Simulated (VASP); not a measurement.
# Ga3Sn (Fm-3m) in VASP: a series of runs

Ga3Sn is run at these levels: r2SCAN; tasks: single point.

Everything below comes from runs of VASP 6.6.1. Logs are shortened: lines on timing, memory, paths and dates and some standing lists are left out, and cuts for length are marked.

## (1) The cell of the first run

It takes space group Fm-3m (No. 225, cubic). The conventional cell has a = 6.933 Å, b = 6.933 Å, c = 6.933 Å, α = 90.00°, β = 90.00°, γ = 90.00°. Ga (site symmetry -43m) has 10 Ga at 3.00 to 3.47 Å and 4 Sn at 3.00 Å within 4.0 Å. Ga (site symmetry m-3m) has 8 Ga at 3.00 Å and 6 Sn at 3.47 Å within 4.0 Å. Sn (site symmetry m-3m) has 14 Ga at 3.00 to 3.47 Å within 4.0 Å.

## (2) Single point, r2SCAN

POSCAR

```
Ga3Sn
1.0
    0.0000000000      3.4666295400      3.4666295400
    3.4666295400      0.0000000000      3.4666295400
    3.4666295400      3.4666295400      0.0000000000
Ga Sn
3 1
Direct
    0.2500000000      0.2500000000      0.2500000000
    0.7500000000      0.7500000000      0.7500000000
    0.5000000000      0.5000000000      0.5000000000
    0.0000000000      0.0000000000      0.0000000000
```

INCAR.step1

```
SYSTEM = Ga3Sn
  ALGO = Normal
  EDIFF = 1E-4
  ENCUT = 520
  GGA = PE
  ISMEAR = 0
  LASPH = .TRUE.
  LCHARG = .FALSE.
  LREAL = .FALSE.
  LWAVE = .TRUE.
  NBANDS = 34
  NELM = 80
  PREC = Accurate
  SIGMA = 0.3
```

INCAR.step2

```
SYSTEM = Ga3Sn
  ALGO = Normal
  EDIFF = 1E-6
  ENCUT = 520
  ISIF = 2
  ISMEAR = 0
  ISTART = 1
  LASPH = .TRUE.
  LCHARG = .FALSE.
  LMIXTAU = .TRUE.
  LREAL = .FALSE.
  LWAVE = .FALSE.
  METAGGA = R2SCAN
  NBANDS = 34
  NELM = 80
  PREC = Accurate
  SIGMA = 0.3
```

KPOINTS

```
k-points
0
G
  6 6 6
  0 0 0
```

Potentials or basis: VASP PAW PBE potentials, release 64 (Ga_d, Sn_d).

Launch:

```bash
$ cat potpaw_PBE.64/Ga_d/POTCAR potpaw_PBE.64/Sn_d/POTCAR > POTCAR
$ cp INCAR.step1 INCAR
$ mpirun -np 1 vasp_std > vasp.out
$ cp INCAR.step2 INCAR
$ mpirun -np 1 vasp_std > vasp.out
```

OUTCAR:

```text
SYSTEM = Ga3Sn
   EDIFF = 1E-6
   ENCUT = 520
   ISIF = 2
   ISMEAR = 0
   ISTART = 1
   LASPH = .TRUE.
   LREAL = .FALSE.
   METAGGA = R2SCAN
   NELM = 80
   PREC = Accurate

 ion  position               nearest neighbor table
   1  0.250  0.250  0.250-   4 3.00   4 3.00   4 3.00   4 3.00
   2  0.750  0.750  0.750-   4 3.00   4 3.00   4 3.00   4 3.00
   3  0.500  0.500  0.500-
   4  0.000  0.000  0.000-   2 3.00   1 3.00   2 3.00   1 3.00   2 3.00   2 3.00   1 3.00   1 3.00

  LATTYP: Found a face centered cubic cell.
 ALAT       =     6.9332590800

  Lattice vectors:

 A1 = (   0.0000000000,   3.4666295400,   3.4666295400)
 A2 = (   3.4666295400,   0.0000000000,   3.4666295400)
 A3 = (   3.4666295400,   3.4666295400,   0.0000000000)

Analysis of symmetry for initial positions (statically):
=====================================================================
 Subroutine PRICEL returns:
 Original cell was already a primitive cell.

 Routine SETGRP: Setting up the symmetry group for a
 face centered cubic supercell.

 Subroutine GETGRP returns: Found 48 space group operations
 (whereof 48 operations were pure point group operations)
 out of a pool of 48 trial point group operations.

The static configuration has the point symmetry O_h .

Analysis of symmetry for dynamics (positions and initial velocities):
=====================================================================
 Subroutine PRICEL returns:
 Original cell was already a primitive cell.

 Routine SETGRP: Setting up the symmetry group for a
 face centered cubic supercell.

 Subroutine GETGRP returns: Found 48 space group operations
 (whereof 48 operations were pure point group operations)
 out of a pool of 48 trial point group operations.

The dynamic configuration has the point symmetry O_h .

 Subroutine INISYM returns: Found 48 space group operations
 (whereof 48 operations are pure point group operations),
 and found     1 'primitive' translations

----------------------------------------------------------------------------------------

                                     Primitive cell

  volume of cell :      83.3206

  direct lattice vectors                    reciprocal lattice vectors
     0.000000000  3.466629540  3.466629540    -0.144232314  0.144232314  0.144232314
     3.466629540  0.000000000  3.466629540     0.144232314 -0.144232314  0.144232314
     3.466629540  3.466629540  0.000000000     0.144232314  0.144232314 -0.144232314

  length of vectors
     4.902554511  4.902554511  4.902554511     0.249817696  0.249817696  0.249817696

  position of ions in fractional coordinates (direct lattice)
     0.250000000  0.250000000  0.250000000
     0.750000000  0.750000000  0.750000000
     0.500000000  0.500000000  0.500000000
     0.000000000  0.000000000  0.000000000

  ion indices of the primitive-cell ions
   primitive index   ion index
                 1           1
                 2           2
                 3           3
                 4           4

----------------------------------------------------------------------------------------

 KPOINTS: k-points

Automatic generation of k-mesh.
 Grid dimensions read from file:
 generate k-points for:    6    6    6

 Generating k-lattice:

  Cartesian coordinates                     Fractional coordinates (reciprocal lattice)
    -0.024038719  0.024038719  0.024038719     0.166666667  0.000000000  0.000000000
     0.024038719 -0.024038719  0.024038719     0.000000000  0.166666667  0.000000000
     0.024038719  0.024038719 -0.024038719     0.000000000  0.000000000  0.166666667

  Length of vectors
     0.041636283  0.041636283  0.041636283

  Shift w.r.t. Gamma in fractional coordinates (k-lattice)
     0.000000000  0.000000000  0.000000000

 Subroutine IBZKPT returns following result:
 ===========================================

 Found     16 irreducible k-points:

 Following reciprocal coordinates:
            Coordinates               Weight
  0.000000  0.000000  0.000000      1.000000
  0.166667  0.000000  0.000000      8.000000
  0.333333  0.000000  0.000000      8.000000
  0.500000  0.000000  0.000000      4.000000
  0.166667  0.166667  0.000000      6.000000
  0.333333  0.166667  0.000000     24.000000
[... 8 lines left out ...]
 -0.333333  0.333333  0.166667     24.000000
 -0.333333  0.500000  0.166667     12.000000
   k-points           NKPTS =     16   k-points in BZ     NKDIM =     16   number of bands    NBANDS=     34
   number of dos      NEDOS =    301   number of ions     NIONS =      4
   total plane-waves  NPLWV =  46656
   dimension x,y,z NGX =    36 NGY =   36 NGZ =   36
   dimension x,y,z NGXF=    72 NGYF=   72 NGZF=   72
   ions per type =               3   1
   NGX,Y,Z   is equivalent  to a cutoff of  12.21, 12.21, 12.21 a.u.
   NGXF,Y,Z  is equivalent  to a cutoff of  24.42, 24.42, 24.42 a.u.
 SYSTEM =  Ga3Sn
   PREC   = accura    normal or accurate (medium, high low for compatibility)
   ISTART =      1    job   : 0-new  1-cont  2-samecut
   ICHARG =      0    charge: 1-file 2-atom 10-const
   ISPIN  =      1    spin polarized calculation?
   LNONCOLLINEAR =      F non collinear calculations
   LSORBIT =      F    spin-orbit coupling
   LASPH  =      T    aspherical Exc in radial PAW
   ENCUT  =  520.0 eV  38.22 Ry    6.18 a.u.   9.12  9.12  9.12*2*pi/ulx,y,z
   NELM   =     80;   NELMIN=  2; NELMDL=  0     # of ELM steps
   EDIFF  = 0.1E-05   stopping-criterion for ELM
   LREAL  =      F    real-space projection
   EDIFFG = 0.1E-04   stopping-criterion for IOM
   NSW    =      0    number of steps for IOM
   IBRION =     -1    ionic relax: 0-MD 1-quasi-New 2-CG
   NFREE  =      0    steps in history (QN), initial steepest desc. (CG)
   ISIF   =      2    stress and relaxation
   ISYM   =      2    0-nonsym 1-usesym 2-fastsym
   POTIM  = 0.5000    time-step for ionic-motion
   TEBEG  =    0.0;   TEEND  =   0.0 temperature during run
   PSTRESS=    0.0 pullay stress
   NELECT =      53.0000    total number of electrons
   NUPDOWN=      -1.0000    fix difference up-down
   EMIN   =  10.00;   EMAX   =-10.00  energy-range for DOS
   EFERMI =   0.00;   METHOD = LEGACY
   ISMEAR =     0;   SIGMA  =   0.30  broadening in eV -4-tet -1-fermi 0-gaus
   EFERMI_NEDOS =   21; number of points for ismear=-14 and -15
   IALGO  =     38    algorithm
   IMIX   =      4    mixing-type and parameters
     AMIX     =   0.40;   BMIX     =  1.00
     AMIX_MAG =   1.60;   BMIX_MAG =  1.00
  volume/ion in A,a.u.               =      20.83       140.57
  Fermi-wavevector in a.u.,A,eV,Ry     =   1.407935  2.660612 26.970580  1.982282
  Thomas-Fermi vector in A             =   2.530144
   LORBIT       =      0    0 simple, 1 ext, 2 COOP (PROOUT), +10 PAW based schemes
   METAGGA = R2SCAN    functional components
   LHFCALC =     F    Hartree Fock is set to
   AEXX    =    0.0000 exact exchange contribution
   IVDW    =     0    specifies the selected vdW correction
   LEPSILON=     F    determine dielectric tensor
   LRPA    =     F    only Hartree local field effects (RPA)
 non-spin polarized calculation
 Gauss-broadening in eV      SIGMA  =   0.30
  energy-cutoff  :      520.00
  volume of cell :       83.32
 maximum number of plane-waves:      2272
   NGX = 19   NGY = 19   NGZ = 19

 number of electron      52.9999993 magnetization

 Free energy of the ion-electron system (eV)
  ---------------------------------------------------
  ext. energy  EPLUGINS =         0.00000000
  ---------------------------------------------------
  free energy    TOTEN  =       -58.31675959 eV

  energy without entropy =      -58.23968567  energy(sigma->0) =      -58.27822263

 E-fermi :   6.5943     XC(G=0): -11.9262

 val. band max:        6.5092594889   @ k =  -0.1667   0.1667   0.0000
 cond. band min:       6.6247050493   @ k =   0.1667   0.0000   0.0000
 fundamental gap:      0.1154455604
 Fermi energy:         6.5942603517

 k-point     1 :       0.0000    0.0000    0.0000
  band No.  band energies     occupation
      1     -15.8043      2.00000
      2     -15.8043      2.00000
      3     -15.8043      2.00000
      4     -15.7788      2.00000
      5     -15.7788      2.00000
      6      -9.1340      2.00000
[... 26 lines left out ...]
     33       7.4109      0.00012
     34      11.8572      0.00000

 k-point     2 :       0.1667    0.0000    0.0000
  band No.  band energies     occupation
      1     -15.8044      2.00000
      2     -15.8036      2.00000
      3     -15.8036      2.00000
      4     -15.7786      2.00000
      5     -15.7786      2.00000
      6      -9.1266      2.00000
[... 26 lines left out ...]
     33       9.7481      0.00000
     34      13.0497      0.00000

 k-point     3 :       0.3333    0.0000    0.0000
  band No.  band energies     occupation
      1     -15.8045      2.00000
      2     -15.8023      2.00000
      3     -15.8023      2.00000
      4     -15.7782      2.00000
      5     -15.7782      2.00000
      6      -9.1297      2.00000
[... 26 lines left out ...]
     33      12.8108      0.00000
     34      12.9779      0.00000

 k-point     4 :       0.5000    0.0000    0.0000
  band No.  band energies     occupation
      1     -15.8046      2.00000
      2     -15.8017      2.00000
      3     -15.8016      2.00000
      4     -15.7779      2.00000
      5     -15.7779      2.00000
      6      -9.1348      2.00000
[... 26 lines left out ...]
     33      11.8016      0.00000
     34      11.8017      0.00000

 k-point     5 :       0.1667    0.1667    0.0000
  band No.  band energies     occupation
      1     -15.8053      2.00000
      2     -15.8029      2.00000
      3     -15.8029      2.00000
      4     -15.7793      2.00000
      5     -15.7780      2.00000
      6      -9.1284      2.00000
[... 325 lines left out ...]
 k-point    14 :       0.5000    0.3333    0.1667
  band No.  band energies     occupation
      1     -15.8053      2.00000
      2     -15.8016      2.00000
      3     -15.8002      2.00000
      4     -15.7796      2.00000
      5     -15.7770      2.00000
      6      -9.1446      2.00000
[... 26 lines left out ...]
     33      13.5261      0.00000
     34      13.5945      0.00000

 k-point    15 :      -0.3333    0.3333    0.1667
  band No.  band energies     occupation
      1     -15.8037      2.00000
      2     -15.8030      2.00000
      3     -15.7995      2.00000
      4     -15.7794      2.00000
      5     -15.7770      2.00000
      6      -9.1364      2.00000
[... 26 lines left out ...]
     33      13.8343      0.00000
     34      13.9560      0.00000

 k-point    16 :      -0.3333    0.5000    0.1667
  band No.  band energies     occupation
      1     -15.8059      2.00000
      2     -15.8011      2.00000
      3     -15.7986      2.00000
      4     -15.7804      2.00000
      5     -15.7763      2.00000
      6      -9.1316      2.00000
[... 26 lines left out ...]
     33      13.0079      0.00000
     34      13.1774      0.00000

------------------------ aborting loop because EDIFF is reached ----------------------------------------

  FORCE on cell =-STRESS in cart. coord.  units (eV):
  Direction    XX          YY          ZZ          XY          YZ          ZX
  --------------------------------------------------------------------------------------
  -------------------------------------------------------------------------------------
  Total       -0.3603084     -0.3603084     -0.3603084      0.0000000      0.0000000     -0.0000000
  in kB       -6.9283956     -6.9283956     -6.9283956      0.0000000      0.0000000     -0.0000000
  external PRESSURE =      -6.9283956 kB  Pullay stress =       0.0000000 kB

 VOLUME and BASIS-vectors are now :
 -----------------------------------------------------------------------------
  energy-cutoff  :      520.00
  volume of cell :       83.32
      direct lattice vectors                 reciprocal lattice vectors
     0.000000000  3.466629540  3.466629540    -0.144232314  0.144232314  0.144232314
     3.466629540  0.000000000  3.466629540     0.144232314 -0.144232314  0.144232314
     3.466629540  3.466629540  0.000000000     0.144232314  0.144232314 -0.144232314

 POSITION                                       TOTAL-FORCE (eV/Angst)
 -----------------------------------------------------------------------------------
      1.73331      1.73331      1.73331         0.000000      0.000000     -0.000000
      5.19994      5.19994      5.19994        -0.000000     -0.000000      0.000000
      3.46663      3.46663      3.46663         0.000000      0.000000      0.000000
      0.00000      0.00000      0.00000         0.000000      0.000000      0.000000
 -----------------------------------------------------------------------------------
    total drift:                                0.000000      0.000000      0.000000

  FREE ENERGIE OF THE ION-ELECTRON SYSTEM (eV)
  ---------------------------------------------------
  free  energy   TOTEN  =       -58.3167595915 eV

  energy  without entropy=      -58.2396856689  energy(sigma->0) =      -58.27822263
```

It took 1.8 min on 1 thread of Intel Xeon Platinum 8559C (Emerald Rapids), shared host; peak memory 0.23 GiB.

What came out:

```
Free energy            : -58.3168 eV
Pressure               : -0.7 GPa
Band gap on the k mesh : zero (an odd number of electrons rules out a gap without spin polarisation)
```

Caveat: so wide a smearing shifts energies and pressures; the PAW data sets were made with another functional, which shifts forces and pressure a little; spin-orbit coupling is left out, which moves the levels of the heavy elements.

## (3) Single point, r2SCAN

POSCAR is that of step 2.

INCAR.step1

```
  ALGO = Normal
  EDIFF = 1E-4
  ENCUT = 520
  GGA = PE
  ISMEAR = 0
  LASPH = True
  LCHARG = False
  LREAL = False
  LWAVE = True
  NBANDS = 34
  NELM = 60
  PREC = Accurate
  SIGMA = 0.2
```

INCAR.step2

```
  ALGO = Normal
  EDIFF = 1E-7
  ENCUT = 520
  ISIF = 2
  ISMEAR = 0
  ISTART = 1
  LASPH = True
  LCHARG = False
  LMIXTAU = True
  LREAL = False
  LWAVE = False
  METAGGA = R2SCAN
  NBANDS = 34
  NELM = 60
  PREC = Accurate
  SIGMA = 0.2
```

KPOINTS

```
k-points
0
Gamma
  6 6 6
```

Potentials or basis: VASP PAW PBE potentials, release 64 (Ga_d, Sn_d).

Launch:

```bash
$ cat potpaw_PBE.64/Ga_d/POTCAR potpaw_PBE.64/Sn_d/POTCAR > POTCAR
$ cp INCAR.step1 INCAR
$ mpirun -np 1 vasp_std > vasp.out
$ cp INCAR.step2 INCAR
$ mpirun -np 1 vasp_std > vasp.out
```

Run time: 2.5 min. Hardware: 1 thread of Intel Xeon Platinum 8559C (Emerald Rapids), shared host; peak memory 0.23 GiB.

It converged, with:

- Free energy: -58.2936 eV
- Pressure: -0.8 GPa
- Band gap on the k mesh: zero (an odd number of electrons rules out a gap without spin polarisation)

Levels at points of the mesh, in eV from the Fermi level:
```tsv
k point	band 24	band 25	band 26	band 27	band 28	band 29
(0.00, 0.00, 0.00)	-1.07	-1.07	-1.07	-0.55	-0.55	-0.55
(0.50, 0.00, 0.00)	-3.34	-2.11	-2.11	-1.48	-1.48	2.89
(0.50, 0.50, 0.00)	-5.19	-4.51	-4.51	4.29	4.29	4.48
```

Caveat: the PAW data sets were made with another functional, which shifts forces and pressure a little; spin-orbit coupling is left out, which moves the levels of the heavy elements.

## (4) Single point, r2SCAN

POSCAR is that of step 3.

INCAR.step1

```
SYSTEM = Ga3Sn
PREC = Accurate
ENCUT = 520
ISMEAR = 0
SIGMA = 0.1
LREAL = .FALSE.
LASPH = .TRUE.
NELM = 60
NBANDS = 34
GGA = PE
ALGO = Normal
EDIFF = 1E-4
LWAVE = .TRUE.
LCHARG = .FALSE.
```

INCAR.step2

```
SYSTEM = Ga3Sn
PREC = Accurate
ENCUT = 520
EDIFF = 1E-6
ISMEAR = 0
SIGMA = 0.1
LREAL = .FALSE.
LASPH = .TRUE.
NELM = 60
ALGO = Normal
ISIF = 2
LWAVE = .FALSE.
LCHARG = .FALSE.
METAGGA = R2SCAN
LMIXTAU = .TRUE.
NBANDS = 34
ISTART = 1
```

KPOINTS

```
Automatic mesh
0
G
  6 6 6
  0 0 0
```

Launch:

```bash
$ cat potpaw_PBE.64/Ga_d/POTCAR potpaw_PBE.64/Sn_d/POTCAR > POTCAR
$ cp INCAR.step1 INCAR
$ mpirun -np 1 vasp_std > vasp.out
$ cp INCAR.step2 INCAR
$ mpirun -np 1 vasp_std > vasp.out
```

It took 1.9 min on 1 thread of Intel Xeon Platinum 8559C (Emerald Rapids), shared host; peak memory 0.23 GiB.

Results (log left out):

```yaml
Free_energy: -58.2776 eV
Pressure: -0.9 GPa
Band_gap_on_the_k_mesh: zero (an odd number of electrons rules out a gap without spin polarisation)
```

Levels at points of the mesh, in eV from the Fermi level:
| k point | band 24 | band 25 | band 26 | band 27 | band 28 | band 29 |
| --- | --- | --- | --- | --- | --- | --- |
| (0.00, 0.00, 0.00) | -1.09 | -1.09 | -1.09 | -0.56 | -0.56 | -0.56 |
| (0.50, 0.00, 0.00) | -3.35 | -2.12 | -2.12 | -1.49 | -1.49 | 2.88 |
| (0.50, 0.50, 0.00) | -5.21 | -4.52 | -4.52 | 4.28 | 4.28 | 4.46 |

Caveat: the PAW data sets were made with another functional, which shifts forces and pressure a little; spin-orbit coupling is left out, which moves the levels of the heavy elements.

[end of part 1 of 2]

The gap in the log of VASP goes by the Fermi energy; the results here count the filled bands.